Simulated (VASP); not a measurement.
# BaGa2H2 (P-3m1) in VASP: a series of runs

The runs below take BaGa2H2 through single point, with PBEsol.

All numbers are computed with VASP 6.6.1; they aren't measurements. Logs are shortened: lines on timing, memory, paths and dates and some standing lists are left out, and cuts for length are marked.

## (1) The cell of the first run

Symmetry: P-3m1, No. 164, trigonal system. The conventional cell has a = 4.456 Å, b = 4.456 Å, c = 5.061 Å, α = 90.00°, β = 90.00°, γ = 120.00°. Ba (site symmetry -3m) has 6 H at 2.65 Å and 6 Ga at 3.50 Å within 3.5 Å. Ga (site symmetry 3m) has 1 H at 1.75 Å within 2.3 Å. Within 2.3 Å of H (site symmetry 3m) lie 1 Ga at 1.75 Å.

## (2) Single point, PBEsol

Contents of INCAR:

```
SYSTEM = BaGa2H2
  PREC = Accurate
  ENCUT = 520
  EDIFF = 1E-7
  ISMEAR = 0
  SIGMA = 0.15
  LREAL = .FALSE.
  LASPH = .TRUE.
  NELM = 100
  ALGO = Normal
  ISIF = 2
  LWAVE = .FALSE.
  LCHARG = .FALSE.
  GGA = PS
  NBANDS = 27
```

Contents of KPOINTS:

```
regular mesh
0
G
  12 12 12
  0 0 0
```

Contents of POSCAR:

```
BaGa2H2
1.0
    4.4555441634      0.0000000000      0.0000000000
   -2.2277720817      3.8586144332      0.0000000000
    0.0000000000      0.0000000000      5.0610718599
Ba Ga H
1 2 2
Direct
    0.0000000000      0.0000000000      0.0000000000
    0.3333333333      0.6666666667      0.4680000000
    0.6666666667      0.3333333333      0.5320000000
    0.3333333333      0.6666666667      0.1232000000
    0.6666666667      0.3333333333      0.8768000000
```

Potentials or basis: VASP PAW PBE potentials, release 64 (Ba_sv, Ga_d, H).

Run with:

```bash
$ cat potpaw_PBE.64/Ba_sv/POTCAR potpaw_PBE.64/Ga_d/POTCAR potpaw_PBE.64/H/POTCAR > POTCAR
$ mpirun -np 1 vasp_std > vasp.out
```

OUTCAR:

```text
SYSTEM = BaGa2H2
   PREC = Accurate
   ENCUT = 520
   EDIFF = 1E-7
   ISMEAR = 0
   LREAL = .FALSE.
   LASPH = .TRUE.
   NELM = 100
   ISIF = 2
   GGA = PS

 ion  position               nearest neighbor table
   1  0.000  0.000  0.000-   4 2.65   5 2.65   5 2.65   4 2.65   5 2.65   4 2.65   2 3.50   3 3.50
                             2 3.50   3 3.50   3 3.50   2 3.50   3 3.72   2 3.72   3 3.72   2 3.72
   2  0.333  0.667  0.468-   4 1.75   3 2.59   3 2.59   3 2.59   1 3.50   1 3.50   1 3.50   1 3.72
                             1 3.72   1 3.72
   3  0.667  0.333  0.532-   5 1.75   2 2.59   2 2.59   2 2.59   1 3.50   1 3.50   1 3.50   1 3.72
                             1 3.72   1 3.72
   4  0.333  0.667  0.123-   2 1.75   1 2.65   1 2.65   1 2.65
   5  0.667  0.333  0.877-   3 1.75   1 2.65   1 2.65   1 2.65

  LATTYP: Found a hexagonal cell.
 ALAT       =     4.4555441634
 C/A-ratio  =     1.1359043193

  Lattice vectors:

 A1 = (   4.4555441634,   0.0000000000,   0.0000000000)
 A2 = (  -2.2277720817,   3.8586144332,   0.0000000000)
 A3 = (   0.0000000000,   0.0000000000,   5.0610718599)

Analysis of symmetry for initial positions (statically):
=====================================================================
 Subroutine PRICEL returns:
 Original cell was already a primitive cell.

 Routine SETGRP: Setting up the symmetry group for a
 hexagonal supercell.

 Subroutine GETGRP returns: Found 12 space group operations
 (whereof 12 operations were pure point group operations)
 out of a pool of 24 trial point group operations.

The static configuration has the point symmetry D_3d.

Analysis of symmetry for dynamics (positions and initial velocities):
=====================================================================
 Subroutine PRICEL returns:
 Original cell was already a primitive cell.

 Routine SETGRP: Setting up the symmetry group for a
 hexagonal supercell.

 Subroutine GETGRP returns: Found 12 space group operations
 (whereof 12 operations were pure point group operations)
 out of a pool of 24 trial point group operations.

The dynamic configuration has the point symmetry D_3d.

 Subroutine INISYM returns: Found 12 space group operations
 (whereof 12 operations are pure point group operations),
 and found     1 'primitive' translations

----------------------------------------------------------------------------------------

                                     Primitive cell

  volume of cell :      87.0111

  direct lattice vectors                    reciprocal lattice vectors
     4.455544163  0.000000000  0.000000000     0.224439477  0.129580192  0.000000000
    -2.227772082  3.858614433  0.000000000     0.000000000  0.259160384  0.000000000
     0.000000000  0.000000000  5.061071860     0.000000000  0.000000000  0.197586604

  length of vectors
     4.455544163  4.455544163  5.061071860     0.259160384  0.259160384  0.197586604

  position of ions in fractional coordinates (direct lattice)
     0.000000000  0.000000000  0.000000000
     0.333333333  0.666666667  0.468000000
     0.666666667  0.333333333  0.532000000
     0.333333333  0.666666667  0.123200000
     0.666666667  0.333333333  0.876800000

  ion indices of the primitive-cell ions
   primitive index   ion index
                 1           1
                 2           2
                 3           3
                 4           4
                 5           5

----------------------------------------------------------------------------------------

 KPOINTS: regular mesh

Automatic generation of k-mesh.
 Grid dimensions read from file:
 generate k-points for:   12   12   12

 Generating k-lattice:

  Cartesian coordinates                     Fractional coordinates (reciprocal lattice)
     0.018703290  0.010798349  0.000000000     0.083333333  0.000000000  0.000000000
     0.000000000  0.021596699  0.000000000     0.000000000  0.083333333  0.000000000
     0.000000000  0.000000000  0.016465550     0.000000000  0.000000000  0.083333333

  Length of vectors
     0.021596699  0.021596699  0.016465550

  Shift w.r.t. Gamma in fractional coordinates (k-lattice)
     0.000000000  0.000000000  0.000000000

 Subroutine IBZKPT returns following result:
 ===========================================

 Found    193 irreducible k-points:

 Following reciprocal coordinates:
            Coordinates               Weight
  0.000000  0.000000  0.000000      1.000000
  0.083333  0.000000  0.000000      6.000000
  0.166667  0.000000  0.000000      6.000000
  0.250000  0.000000  0.000000      6.000000
  0.333333  0.000000  0.000000      6.000000
  0.416667  0.000000  0.000000      6.000000
[... 16 lines left out ...]
  0.166667  0.000000  0.083333      6.000000
  0.000000  0.166667  0.083333      6.000000
 [... further k-points ...]
   k-points           NKPTS =    193   k-points in BZ     NKDIM =    193   number of bands    NBANDS=     27
   number of dos      NEDOS =    301   number of ions     NIONS =      5
   total plane-waves  NPLWV =  51840
   dimension x,y,z NGX =    36 NGY =   36 NGZ =   40
   dimension x,y,z NGXF=    72 NGYF=   72 NGZF=   80
   ions per type =               1   2   2
   NGX,Y,Z   is equivalent  to a cutoff of  13.43, 13.43, 13.14 a.u.
   NGXF,Y,Z  is equivalent  to a cutoff of  26.86, 26.86, 26.28 a.u.
 SYSTEM =  BaGa2H2
   PREC   = accura    normal or accurate (medium, high low for compatibility)
   ISTART =      0    job   : 0-new  1-cont  2-samecut
   ICHARG =      2    charge: 1-file 2-atom 10-const
   ISPIN  =      1    spin polarized calculation?
   LNONCOLLINEAR =      F non collinear calculations
   LSORBIT =      F    spin-orbit coupling
   LASPH  =      T    aspherical Exc in radial PAW
   ENCUT  =  520.0 eV  38.22 Ry    6.18 a.u.   8.28  8.28  9.41*2*pi/ulx,y,z
   NELM   =    100;   NELMIN=  2; NELMDL= -5     # of ELM steps
   EDIFF  = 0.1E-06   stopping-criterion for ELM
   LREAL  =      F    real-space projection
   EDIFFG = 0.1E-05   stopping-criterion for IOM
   NSW    =      0    number of steps for IOM
   IBRION =     -1    ionic relax: 0-MD 1-quasi-New 2-CG
   NFREE  =      0    steps in history (QN), initial steepest desc. (CG)
   ISIF   =      2    stress and relaxation
   ISYM   =      2    0-nonsym 1-usesym 2-fastsym
   POTIM  = 0.5000    time-step for ionic-motion
   TEBEG  =    0.0;   TEEND  =   0.0 temperature during run
   PSTRESS=    0.0 pullay stress
   NELECT =      38.0000    total number of electrons
   NUPDOWN=      -1.0000    fix difference up-down
   EMIN   =  10.00;   EMAX   =-10.00  energy-range for DOS
   EFERMI =   0.00;   METHOD = LEGACY
   ISMEAR =     0;   SIGMA  =   0.15  broadening in eV -4-tet -1-fermi 0-gaus
   EFERMI_NEDOS =   21; number of points for ismear=-14 and -15
   IALGO  =     38    algorithm
   IMIX   =      4    mixing-type and parameters
     AMIX     =   0.40;   BMIX     =  1.00
     AMIX_MAG =   1.60;   BMIX_MAG =  1.00
  volume/ion in A,a.u.               =      17.40       117.44
  Fermi-wavevector in a.u.,A,eV,Ry     =   1.242065  2.347163 20.990070  1.542727
  Thomas-Fermi vector in A             =   2.376436
   LORBIT       =      0    0 simple, 1 ext, 2 COOP (PROOUT), +10 PAW based schemes
   GGA     = PS    functional components
   LHFCALC =     F    Hartree Fock is set to
   AEXX    =    0.0000 exact exchange contribution
   IVDW    =     0    specifies the selected vdW correction
   LEPSILON=     F    determine dielectric tensor
   LRPA    =     F    only Hartree local field effects (RPA)
 non-spin polarized calculation
 Gauss-broadening in eV      SIGMA  =   0.15
  energy-cutoff  :      520.00
  volume of cell :       87.01
 maximum number of plane-waves:      2367
 NGX is ok and might be reduce to    36
   NGX = 17   NGY = 17   NGZ = 19

 number of electron      37.9999998 magnetization

 Free energy of the ion-electron system (eV)
  ---------------------------------------------------
  ext. energy  EPLUGINS =         0.00000000
  ---------------------------------------------------
  free energy    TOTEN  =       -17.74878764 eV

  energy without entropy =      -17.74475069  energy(sigma->0) =      -17.74676917

 E-fermi :   3.5636     XC(G=0):  -9.9035

 val. band max:        3.5417385194   @ k =   0.3333   0.0000   0.0833
 cond. band min:       3.6218320259   @ k =   0.4167   0.0833   0.0833
 fundamental gap:      0.0800935065
 Fermi energy:         3.5635813084

 k-point     1 :       0.0000    0.0000    0.0000
  band No.  band energies     occupation
      1     -24.2758      2.00000
      2     -11.1849      2.00000
      3     -11.0766      2.00000
      4     -11.0766      2.00000
      5     -11.0759      2.00000
      6     -11.0759      2.00000
[... 19 lines left out ...]
     26       7.5200      0.00000
     27       7.5343      0.00000

 k-point     2 :       0.0833    0.0000    0.0000
  band No.  band energies     occupation
      1     -24.2731      2.00000
      2     -11.1847      2.00000
      3     -11.0955      2.00000
      4     -11.0946      2.00000
      5     -11.0662      2.00000
      6     -11.0646      2.00000
[... 19 lines left out ...]
     26       7.7571      0.00000
     27       8.2548      0.00000

 k-point     3 :       0.1667    0.0000    0.0000
  band No.  band energies     occupation
      1     -24.2660      2.00000
      2     -11.1843      2.00000
      3     -11.1215      2.00000
      4     -11.1166      2.00000
      5     -11.0652      2.00000
      6     -11.0554      2.00000
[... 19 lines left out ...]
     26       8.2621      0.00000
     27       9.1975      0.00000

 k-point     4 :       0.2500    0.0000    0.0000
  band No.  band energies     occupation
      1     -24.2562      2.00000
      2     -11.1843      2.00000
      3     -11.1475      2.00000
      4     -11.1374      2.00000
      5     -11.0696      2.00000
      6     -11.0471      2.00000
[... 19 lines left out ...]
     26       9.0482      0.00000
     27       9.9461      0.00000
[... 516 lines left out ...]
      4     -11.0945      2.00000
      5     -11.0662      2.00000
      6     -11.0647      2.00000
[... 19 lines left out ...]
     26       8.1446      0.00000
     27       8.1532      0.00000

 k-point    23 :       0.1667    0.0000    0.0833
  band No.  band energies     occupation
      1     -24.2657      2.00000
      2     -11.1836      2.00000
      3     -11.1208      2.00000
      4     -11.1177      2.00000
      5     -11.0649      2.00000
      6     -11.0559      2.00000
[... 19 lines left out ...]
     26       8.0151      0.00000
     27       9.3812      0.00000

 k-point    24 :       0.0000    0.1667    0.0833
  band No.  band energies     occupation
      1     -24.2657      2.00000
      2     -11.1838      2.00000
      3     -11.1224      2.00000
      4     -11.1160      2.00000
      5     -11.0658      2.00000
      6     -11.0550      2.00000
[... 19 lines left out ...]
     26       8.2834      0.00000
     27       8.8734      0.00000

 [... further k-points ...]
[... 5 lines left out ...]
  --------------------------------------------------------------------------------------
  -------------------------------------------------------------------------------------
  Total        0.2304316      0.2304316     -2.4147088      0.0000000     -0.0000000      0.0000000
  in kB        4.2430484      4.2430484    -44.4631989      0.0000000     -0.0000000      0.0000000
  external PRESSURE =     -11.9923673 kB  Pullay stress =       0.0000000 kB

 VOLUME and BASIS-vectors are now :
 -----------------------------------------------------------------------------
  energy-cutoff  :      520.00
  volume of cell :       87.01
      direct lattice vectors                 reciprocal lattice vectors
     4.455544163  0.000000000  0.000000000     0.224439477  0.129580192  0.000000000
    -2.227772082  3.858614433  0.000000000     0.000000000  0.259160384  0.000000000
     0.000000000  0.000000000  5.061071860     0.000000000  0.000000000  0.197586604

 POSITION                                       TOTAL-FORCE (eV/Angst)
 -----------------------------------------------------------------------------------
      0.00000      0.00000      0.00000         0.000000      0.000000      0.000000
     -0.00000      2.57241      2.36858         0.000000      0.000000     -0.141306
      2.22777      1.28620      2.69249        -0.000000     -0.000000      0.141306
     -0.00000      2.57241      0.62352         0.000000      0.000000      0.354050
      2.22777      1.28620      4.43755         0.000000      0.000000     -0.354050
 -----------------------------------------------------------------------------------
    total drift:                               -0.000000      0.000000      0.000000

  FREE ENERGIE OF THE ION-ELECTRON SYSTEM (eV)
  ---------------------------------------------------
  free  energy   TOTEN  =       -17.7487876426 eV

  energy  without entropy=      -17.7447506887  energy(sigma->0) =      -17.74676917
```

It took 2.5 min on 1 thread of Intel Xeon 6975P-C (Granite Rapids), shared host; peak memory 0.55 GiB.

What came out:

| Property | Result |
| --- | --- |
| Free energy | -17.7488 eV |
| Pressure | -1.2 GPa |
| Largest force | 0.354 eV/Å |
| Band gap on the k mesh | zero (bands 19 and 20 overlap by 0.87 eV) |

Forces in eV/Å, atoms in the order of the input:
```
Ba   0.000  0.000  0.000
Ga   0.000  0.000 -0.141
Ga   0.000  0.000  0.141
H    0.000  0.000  0.354
H    0.000  0.000 -0.354
```

Caveat: the PAW data sets were made with another functional, which shifts forces and pressure a little; spin-orbit coupling is left out, which moves the levels of the heavy elements.

(Part 1 of 2 ends here.)

The gap in the log of VASP goes by the Fermi energy; the results here count the filled bands.